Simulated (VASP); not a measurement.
# HfRu (Pm-3m) in VASP: notebook

HfRu is run at these levels: r2SCAN; tasks: single point, relaxation of cell and atoms.

Program: VASP 6.6.1. These are calculated values, not measurements. Logs are shortened: lines on timing, memory, paths and dates and some standing lists are left out, and cuts for length are marked.

## Step 1: The cell of the first run

It takes space group Pm-3m (No. 221, cubic). Conventional cell: a = 3.206 Å, b = 3.206 Å, c = 3.206 Å, α = 90.00°, β = 90.00°, γ = 90.00°. Within 3.7 Å of Ru (site symmetry m-3m) lie 8 Hf at 2.78 Å and 6 Ru at 3.21 Å. Hf (site symmetry m-3m) has 8 Ru at 2.78 Å and 6 Hf at 3.21 Å within 3.7 Å.

## Step 2: Single point, r2SCAN

POSCAR reads:

```
HfRu
1.0
    3.2058044111      0.0000000000      0.0000000000
    0.0000000000      3.2058044111      0.0000000000
    0.0000000000      0.0000000000      3.2058044111
Ru Hf
1 1
Direct
    0.5000000000      0.5000000000      0.5000000000
    0.0000000000      0.0000000000      0.0000000000
```

INCAR.step1 reads:

```
SYSTEM = HfRu
PREC = Accurate ; ENCUT = 520
ISMEAR = -1 ; SIGMA = 0.0168
LREAL = .False. ; LASPH = .True.
NELM = 60 ; NBANDS = 19
GGA = PE ; ALGO = Normal
EDIFF = 1E-4 ; LWAVE = .True.
LCHARG = .False.
```

INCAR.step2 reads:

```
SYSTEM = HfRu
PREC = Accurate ; ENCUT = 520
EDIFF = 1E-7 ; ISMEAR = -1
SIGMA = 0.0168 ; LREAL = .False.
LASPH = .True. ; NELM = 60
ALGO = Normal ; ISIF = 2
LWAVE = .False. ; LCHARG = .False.
METAGGA = R2SCAN ; LMIXTAU = .True.
NBANDS = 19 ; ISTART = 1
```

KPOINTS reads:

```
Automatic mesh
0
Gamma
  8 8 8
  0 0 0
```

Potentials or basis: VASP PAW PBE potentials, release 64 (Ru_pv, Hf_pv).

Command:

```console
$ cat potpaw_PBE.64/Ru_pv/POTCAR potpaw_PBE.64/Hf_pv/POTCAR > POTCAR
$ cp INCAR.step1 INCAR
$ mpirun -np 1 vasp_std > vasp.out
$ cp INCAR.step2 INCAR
$ mpirun -np 1 vasp_std > vasp.out
```

OUTCAR:

```text
SYSTEM = HfRu
   PREC = Accurate
   ENCUT = 520
   EDIFF = 1E-7
   ISMEAR = -1
   LREAL = .False.
   LASPH = .True.
   NELM = 60
   ISIF = 2
   METAGGA = R2SCAN
   ISTART = 1

 ion  position               nearest neighbor table
   1  0.500  0.500  0.500-   2 2.78   2 2.78   2 2.78   2 2.78   2 2.78   2 2.78   2 2.78   2 2.78

   2  0.000  0.000  0.000-   1 2.78   1 2.78   1 2.78   1 2.78   1 2.78   1 2.78   1 2.78   1 2.78

  LATTYP: Found a simple cubic cell.
 ALAT       =     3.2058044111

  Lattice vectors:

 A1 = (   3.2058044111,   0.0000000000,   0.0000000000)
 A2 = (   0.0000000000,   3.2058044111,   0.0000000000)
 A3 = (   0.0000000000,   0.0000000000,   3.2058044111)

Analysis of symmetry for initial positions (statically):
=====================================================================
 Subroutine PRICEL returns:
 Original cell was already a primitive cell.

 Routine SETGRP: Setting up the symmetry group for a
 simple cubic supercell.

 Subroutine GETGRP returns: Found 48 space group operations
 (whereof 48 operations were pure point group operations)
 out of a pool of 48 trial point group operations.

The static configuration has the point symmetry O_h .

Analysis of symmetry for dynamics (positions and initial velocities):
=====================================================================
 Subroutine PRICEL returns:
 Original cell was already a primitive cell.

 Routine SETGRP: Setting up the symmetry group for a
 simple cubic supercell.

 Subroutine GETGRP returns: Found 48 space group operations
 (whereof 48 operations were pure point group operations)
 out of a pool of 48 trial point group operations.

The dynamic configuration has the point symmetry O_h .

 Subroutine INISYM returns: Found 48 space group operations
 (whereof 48 operations are pure point group operations),
 and found     1 'primitive' translations

----------------------------------------------------------------------------------------

                                     Primitive cell

  volume of cell :      32.9466

  direct lattice vectors                    reciprocal lattice vectors
     3.205804411  0.000000000  0.000000000     0.311934189  0.000000000  0.000000000
     0.000000000  3.205804411  0.000000000     0.000000000  0.311934189  0.000000000
     0.000000000  0.000000000  3.205804411     0.000000000  0.000000000  0.311934189

  length of vectors
     3.205804411  3.205804411  3.205804411     0.311934189  0.311934189  0.311934189

  position of ions in fractional coordinates (direct lattice)
     0.500000000  0.500000000  0.500000000
     0.000000000  0.000000000  0.000000000

  ion indices of the primitive-cell ions
   primitive index   ion index
                 1           1
                 2           2

----------------------------------------------------------------------------------------

 KPOINTS: Automatic mesh

Automatic generation of k-mesh.
 Grid dimensions read from file:
 generate k-points for:    8    8    8

 Generating k-lattice:

  Cartesian coordinates                     Fractional coordinates (reciprocal lattice)
     0.038991774  0.000000000  0.000000000     0.125000000  0.000000000  0.000000000
     0.000000000  0.038991774  0.000000000     0.000000000  0.125000000  0.000000000
     0.000000000  0.000000000  0.038991774     0.000000000  0.000000000  0.125000000

  Length of vectors
     0.038991774  0.038991774  0.038991774

  Shift w.r.t. Gamma in fractional coordinates (k-lattice)
     0.000000000  0.000000000  0.000000000

 Subroutine IBZKPT returns following result:
 ===========================================

 Found     35 irreducible k-points:

 Following reciprocal coordinates:
            Coordinates               Weight
  0.000000  0.000000  0.000000      1.000000
  0.125000  0.000000  0.000000      6.000000
  0.250000  0.000000  0.000000      6.000000
  0.375000  0.000000  0.000000      6.000000
  0.500000  0.000000  0.000000      3.000000
  0.125000  0.125000  0.000000     12.000000
[... 16 lines left out ...]
  0.375000  0.375000  0.125000     24.000000
  0.500000  0.375000  0.125000     24.000000
 [... further k-points ...]
   k-points           NKPTS =     35   k-points in BZ     NKDIM =     35   number of bands    NBANDS=     19
   number of dos      NEDOS =    301   number of ions     NIONS =      2
   total plane-waves  NPLWV =  13824
   dimension x,y,z NGX =    24 NGY =   24 NGZ =   24
   dimension x,y,z NGXF=    48 NGYF=   48 NGZF=   48
   ions per type =               1   1
   NGX,Y,Z   is equivalent  to a cutoff of  12.45, 12.45, 12.45 a.u.
   NGXF,Y,Z  is equivalent  to a cutoff of  24.89, 24.89, 24.89 a.u.
 SYSTEM =  HfRu
   PREC   = accura    normal or accurate (medium, high low for compatibility)
   ISTART =      1    job   : 0-new  1-cont  2-samecut
   ICHARG =      0    charge: 1-file 2-atom 10-const
   ISPIN  =      1    spin polarized calculation?
   LNONCOLLINEAR =      F non collinear calculations
   LSORBIT =      F    spin-orbit coupling
   LASPH  =      T    aspherical Exc in radial PAW
   ENCUT  =  520.0 eV  38.22 Ry    6.18 a.u.   5.96  5.96  5.96*2*pi/ulx,y,z
   NELM   =     60;   NELMIN=  2; NELMDL=  0     # of ELM steps
   EDIFF  = 0.1E-06   stopping-criterion for ELM
   LREAL  =      F    real-space projection
   EDIFFG = 0.1E-05   stopping-criterion for IOM
   NSW    =      0    number of steps for IOM
   IBRION =     -1    ionic relax: 0-MD 1-quasi-New 2-CG
   NFREE  =      0    steps in history (QN), initial steepest desc. (CG)
   ISIF   =      2    stress and relaxation
   ISYM   =      2    0-nonsym 1-usesym 2-fastsym
   POTIM  = 0.5000    time-step for ionic-motion
   TEBEG  =    0.0;   TEEND  =   0.0 temperature during run
   PSTRESS=    0.0 pullay stress
   NELECT =      24.0000    total number of electrons
   NUPDOWN=      -1.0000    fix difference up-down
   EMIN   =  10.00;   EMAX   =-10.00  energy-range for DOS
   EFERMI =   0.00;   METHOD = LEGACY
   ISMEAR =    -1;   SIGMA  =   0.02  broadening in eV -4-tet -1-fermi 0-gaus
   EFERMI_NEDOS =   21; number of points for ismear=-14 and -15
   IALGO  =     38    algorithm
   IMIX   =      4    mixing-type and parameters
     AMIX     =   0.40;   BMIX     =  1.00
     AMIX_MAG =   1.60;   BMIX_MAG =  1.00
  volume/ion in A,a.u.               =      16.47       111.17
  Fermi-wavevector in a.u.,A,eV,Ry     =   1.473019  2.783601 29.521700  2.169784
  Thomas-Fermi vector in A             =   2.587963
   LORBIT       =      0    0 simple, 1 ext, 2 COOP (PROOUT), +10 PAW based schemes
   METAGGA = R2SCAN    functional components
   LHFCALC =     F    Hartree Fock is set to
   AEXX    =    0.0000 exact exchange contribution
   IVDW    =     0    specifies the selected vdW correction
   LEPSILON=     F    determine dielectric tensor
   LRPA    =     F    only Hartree local field effects (RPA)
 non-spin polarized calculation
  energy-cutoff  :      520.00
  volume of cell :       32.95
 maximum number of plane-waves:       912
 NGX is ok and might be reduce to    24
   NGX = 11   NGY = 11   NGZ = 11

 number of electron      24.0000003 magnetization

 Free energy of the ion-electron system (eV)
  ---------------------------------------------------
  ext. energy  EPLUGINS =         0.00000000
  ---------------------------------------------------
  free energy    TOTEN  =       -72.35960499 eV

  energy without entropy =      -72.35890599  energy(sigma->0) =      -72.35925549

 E-fermi :   8.9560     XC(G=0): -13.9435

 val. band max:        8.9414745129   @ k =   0.5000   0.5000   0.1250
 cond. band min:       8.9704967055   @ k =   0.5000   0.5000   0.2500
 fundamental gap:      0.0290221925
 Fermi energy:         8.9560397106

 k-point     1 :       0.0000    0.0000    0.0000
  band No.  band energies     occupation
      1     -35.2784      2.00000
      2     -35.2784      2.00000
      3     -35.2784      2.00000
      4     -22.8216      2.00000
      5     -22.8216      2.00000
      6     -22.8216      2.00000
[... 11 lines left out ...]
     18      17.7426      0.00000
     19      17.7426      0.00000

 k-point     2 :       0.1250    0.0000    0.0000
  band No.  band energies     occupation
      1     -35.2929      2.00000
      2     -35.2761      2.00000
      3     -35.2761      2.00000
      4     -22.8895      2.00000
      5     -22.8203      2.00000
      6     -22.8203      2.00000
[... 11 lines left out ...]
     18      16.7975      0.00000
     19      18.0000      0.00000

 k-point     3 :       0.2500    0.0000    0.0000
  band No.  band energies     occupation
      1     -35.3279      2.00000
      2     -35.2708      2.00000
      3     -35.2708      2.00000
      4     -23.0502      2.00000
      5     -22.8172      2.00000
      6     -22.8172      2.00000
[... 11 lines left out ...]
     18      15.3376      0.00000
     19      18.0001      0.00000

 k-point     4 :       0.3750    0.0000    0.0000
  band No.  band energies     occupation
      1     -35.3626      2.00000
      2     -35.2654      2.00000
      3     -35.2654      2.00000
      4     -23.2065      2.00000
      5     -22.8141      2.00000
      6     -22.8141      2.00000
[... 11 lines left out ...]
     18      15.1544      0.00000
     19      18.0000      0.00000

 k-point     5 :       0.5000    0.0000    0.0000
  band No.  band energies     occupation
      1     -35.3770      2.00000
      2     -35.2632      2.00000
      3     -35.2632      2.00000
      4     -23.2700      2.00000
      5     -22.8128      2.00000
      6     -22.8128      2.00000
[... 11 lines left out ...]
     18      15.5180      0.00000
     19      17.9998      0.00000

 k-point     6 :       0.1250    0.1250    0.0000
  band No.  band energies     occupation
      1     -35.2936      2.00000
      2     -35.2887      2.00000
      3     -35.2740      2.00000
      4     -22.8981      2.00000
      5     -22.8740      2.00000
      6     -22.8182      2.00000
[... 11 lines left out ...]
     18      17.5715      0.00000
     19      17.9989      0.00000

 k-point     7 :       0.2500    0.1250    0.0000
  band No.  band energies     occupation
      1     -35.3275      2.00000
      2     -35.2866      2.00000
      3     -35.2689      2.00000
      4     -23.0433      2.00000
      5     -22.8759      2.00000
      6     -22.8132      2.00000
[... 11 lines left out ...]
     18      16.2129      0.00000
     19      17.9999      0.00000

 k-point     8 :       0.3750    0.1250    0.0000
  band No.  band energies     occupation
      1     -35.3631      2.00000
      2     -35.2826      2.00000
      3     -35.2638      2.00000
      4     -23.1933      2.00000
      5     -22.8688      2.00000
      6     -22.8082      2.00000
[... 256 lines left out ...]
 k-point    20 :       0.2500    0.2500    0.1250
  band No.  band energies     occupation
      1     -35.3278      2.00000
      2     -35.3203      2.00000
      3     -35.2807      2.00000
      4     -23.0335      2.00000
      5     -22.9971      2.00000
      6     -22.8623      2.00000
[... 11 lines left out ...]
     18      17.9989      0.00000
     19      18.2916      0.00000

 k-point    21 :       0.3750    0.2500    0.1250
  band No.  band energies     occupation
      1     -35.3628      2.00000
      2     -35.3217      2.00000
      3     -35.2764      2.00000
      4     -23.1547      2.00000
      5     -22.9959      2.00000
      6     -22.8515      2.00000
[... 11 lines left out ...]
     18      16.9812      0.00000
     19      17.9994      0.00000

 k-point    22 :       0.5000    0.2500    0.1250
  band No.  band energies     occupation
      1     -35.3786      2.00000
      2     -35.3210      2.00000
      3     -35.2745      2.00000
      4     -23.2100      2.00000
      5     -22.9896      2.00000
      6     -22.8467      2.00000
[... 11 lines left out ...]
     18      16.0236      0.00000
     19      17.9994      0.00000

 k-point    23 :       0.3750    0.3750    0.1250
  band No.  band energies     occupation
      1     -35.3643      2.00000
      2     -35.3606      2.00000
      3     -35.2720      2.00000
      4     -23.1350      2.00000
      5     -23.1171      2.00000
      6     -22.8393      2.00000
[... 11 lines left out ...]
     18      16.8971      0.00000
     19      17.9990      0.00000

 k-point    24 :       0.5000    0.3750    0.1250
  band No.  band energies     occupation
      1     -35.3792      2.00000
      2     -35.3624      2.00000
      3     -35.2702      2.00000
      4     -23.1787      2.00000
      5     -23.1147      2.00000
      6     -22.8342      2.00000
[... 11 lines left out ...]
     18      16.1007      0.00000
     19      17.9990      0.00000

 [... further k-points ...]
[... 5 lines left out ...]
  --------------------------------------------------------------------------------------
  -------------------------------------------------------------------------------------
  Total        0.8159306      0.8159306      0.8159306     -0.0000000     -0.0000000      0.0000000
  in kB       39.6782697     39.6782697     39.6782697     -0.0000000     -0.0000000      0.0000000
  external PRESSURE =      39.6782697 kB  Pullay stress =       0.0000000 kB

 VOLUME and BASIS-vectors are now :
 -----------------------------------------------------------------------------
  energy-cutoff  :      520.00
  volume of cell :       32.95
      direct lattice vectors                 reciprocal lattice vectors
     3.205804411  0.000000000  0.000000000     0.311934189  0.000000000  0.000000000
     0.000000000  3.205804411  0.000000000     0.000000000  0.311934189  0.000000000
     0.000000000  0.000000000  3.205804411     0.000000000  0.000000000  0.311934189

 POSITION                                       TOTAL-FORCE (eV/Angst)
 -----------------------------------------------------------------------------------
      1.60290      1.60290      1.60290         0.000000      0.000000      0.000000
      0.00000      0.00000      0.00000         0.000000      0.000000      0.000000
 -----------------------------------------------------------------------------------
    total drift:                                0.000000      0.000000     -0.000000

  FREE ENERGIE OF THE ION-ELECTRON SYSTEM (eV)
  ---------------------------------------------------
  free  energy   TOTEN  =       -72.3596049877 eV

  energy  without entropy=      -72.3589059854  energy(sigma->0) =      -72.35925549
```

Run time: 2 min. Hardware: 1 thread of AMD EPYC 7R43 (Zen 3), shared host; peak memory 0.12 GiB.

What came out:

```
Free energy            : -72.3596 eV
Pressure               : 4.0 GPa
Band gap on the k mesh : zero (bands 12 and 13 overlap by 1.83 eV)
```

Caveat: the cell stands under pressure; the PAW data sets were made with another functional, which shifts forces and pressure a little; spin-orbit coupling is left out, which moves the levels of the heavy elements.

## Step 3: Relaxation of cell and atoms, r2SCAN, target pressure 5 GPa, at which the enthalpy is minimised

This run uses another cell than the first one, of 17.74 Å³/atom.

POSCAR reads:

```
HfRu
1.0
    3.2856770000      0.0000000000      0.0000000000
    0.0000000000      3.2856770000      0.0000000000
    0.0000000000      0.0000000000      3.2856770000
Ru Hf
1 1
Direct
    0.5000000000      0.5000000000      0.5000000000
    0.0000000000      0.0000000000      0.0000000000
```

INCAR.step1 reads:

```
SYSTEM = HfRu
  PREC = Accurate
  ENCUT = 600
  ISMEAR = -1
  SIGMA = 0.0168
  LREAL = .False.
  LASPH = .True.
  NELM = 80
  GGA = PE
  ALGO = Normal
  EDIFF = 1E-4
  LWAVE = .True.
  LCHARG = .False.
```

INCAR.step2 reads:

```
SYSTEM = HfRu
  PREC = Accurate
  ENCUT = 600
  EDIFF = 1E-6
  ISMEAR = -1
  SIGMA = 0.0168
  LREAL = .False.
  LASPH = .True.
  NELM = 80
  ALGO = Normal
  ISIF = 3
  LWAVE = .False.
  LCHARG = .False.
  METAGGA = R2SCAN
  LMIXTAU = .True.
  IBRION = 2
  NSW = 60
  EDIFFG = -0.01
  PSTRESS = 50.0
  ISTART = 1
```

KPOINTS is that of step 2.

Potentials or basis: VASP PAW PBE potentials, release 64 (Ru_pv, Hf_pv).

Command:

```console
$ cat potpaw_PBE.64/Ru_pv/POTCAR potpaw_PBE.64/Hf_pv/POTCAR > POTCAR
$ cp INCAR.step1 INCAR
$ mpirun -np 1 vasp_std > vasp.out
$ cp INCAR.step2 INCAR
$ mpirun -np 1 vasp_std > vasp.out
```

It took 8.5 min on 1 thread of AMD EPYC 7R43 (Zen 3), shared host; peak memory 0.16 GiB.

The run converged. Its results:

* Free energy: -72.3553 eV
* Relaxed volume: 16.40 Å³/atom
* Relaxed cell: a = 3.201 Å, b = 3.201 Å, c = 3.201 Å, α = 90.00°, β = 90.00°, γ = 90.00°
* Space group after relaxing (to 0.1 Å): Pm-3m (No. 221)
* Energy change on relaxing (the run minimises the enthalpy): -28.3 meV/atom
* Ionic steps: 7
* Pressure after relaxing: 5.0 GPa
* Band gap on the k mesh: zero (bands 12 and 13 overlap by 1.85 eV)

Step by step:
```tsv
step	energy change (eV)	largest force (eV/Å)	pressure (GPa)	volume (Å³)
1	0.0000	0.0000	-10.67	35.47
2	1.0070	0.0000	65.26	27.29
3	-0.0609	0.0000	3.85	32.96
4	-0.0573	0.0000	4.85	32.83
5	-0.0556	0.0000	5.21	32.77
6	-0.0584	0.0000	4.52	32.86
7	-0.0567	0.0000	4.97	32.81
```

Final structure:
```yaml
crystal:
  lattice:
    - [3.20128, 0.00000, 0.00000]
    - [0.00000, 3.20128, 0.00000]
    - [0.00000, 0.00000, 3.20128]
  atoms:
    - { symbol: Ru, position: [0.50000, 0.50000, 0.50000] }
    - { symbol: Hf, position: [0.00000, 0.00000, 0.00000] }
```

Levels at points of the mesh, in eV from the Fermi level:
| k point | band 10 | band 11 | band 12 | band 13 | band 14 | band 15 |
| --- | --- | --- | --- | --- | --- | --- |
| (0.00, 0.00, 0.00) | -2.02 | -2.02 | -2.02 | 2.22 | 2.22 | 5.94 |
| (0.50, 0.00, 0.00) | -2.23 | -2.23 | -1.29 | -1.10 | 1.18 | 1.46 |
| (0.50, 0.50, 0.00) | -3.66 | -0.03 | 0.75 | 1.01 | 1.01 | 2.93 |
| (0.50, 0.50, 0.50) | -2.15 | -2.15 | -2.15 | 0.06 | 0.06 | 6.64 |

Caveat: the cell is relaxed towards a set pressure, so the run minimises the enthalpy, not the energy; the PAW data sets were made with another functional, which shifts forces and pressure a little; spin-orbit coupling is left out, which moves the levels of the heavy elements.

The gap in the log of VASP goes by the Fermi energy; the results here count the filled bands.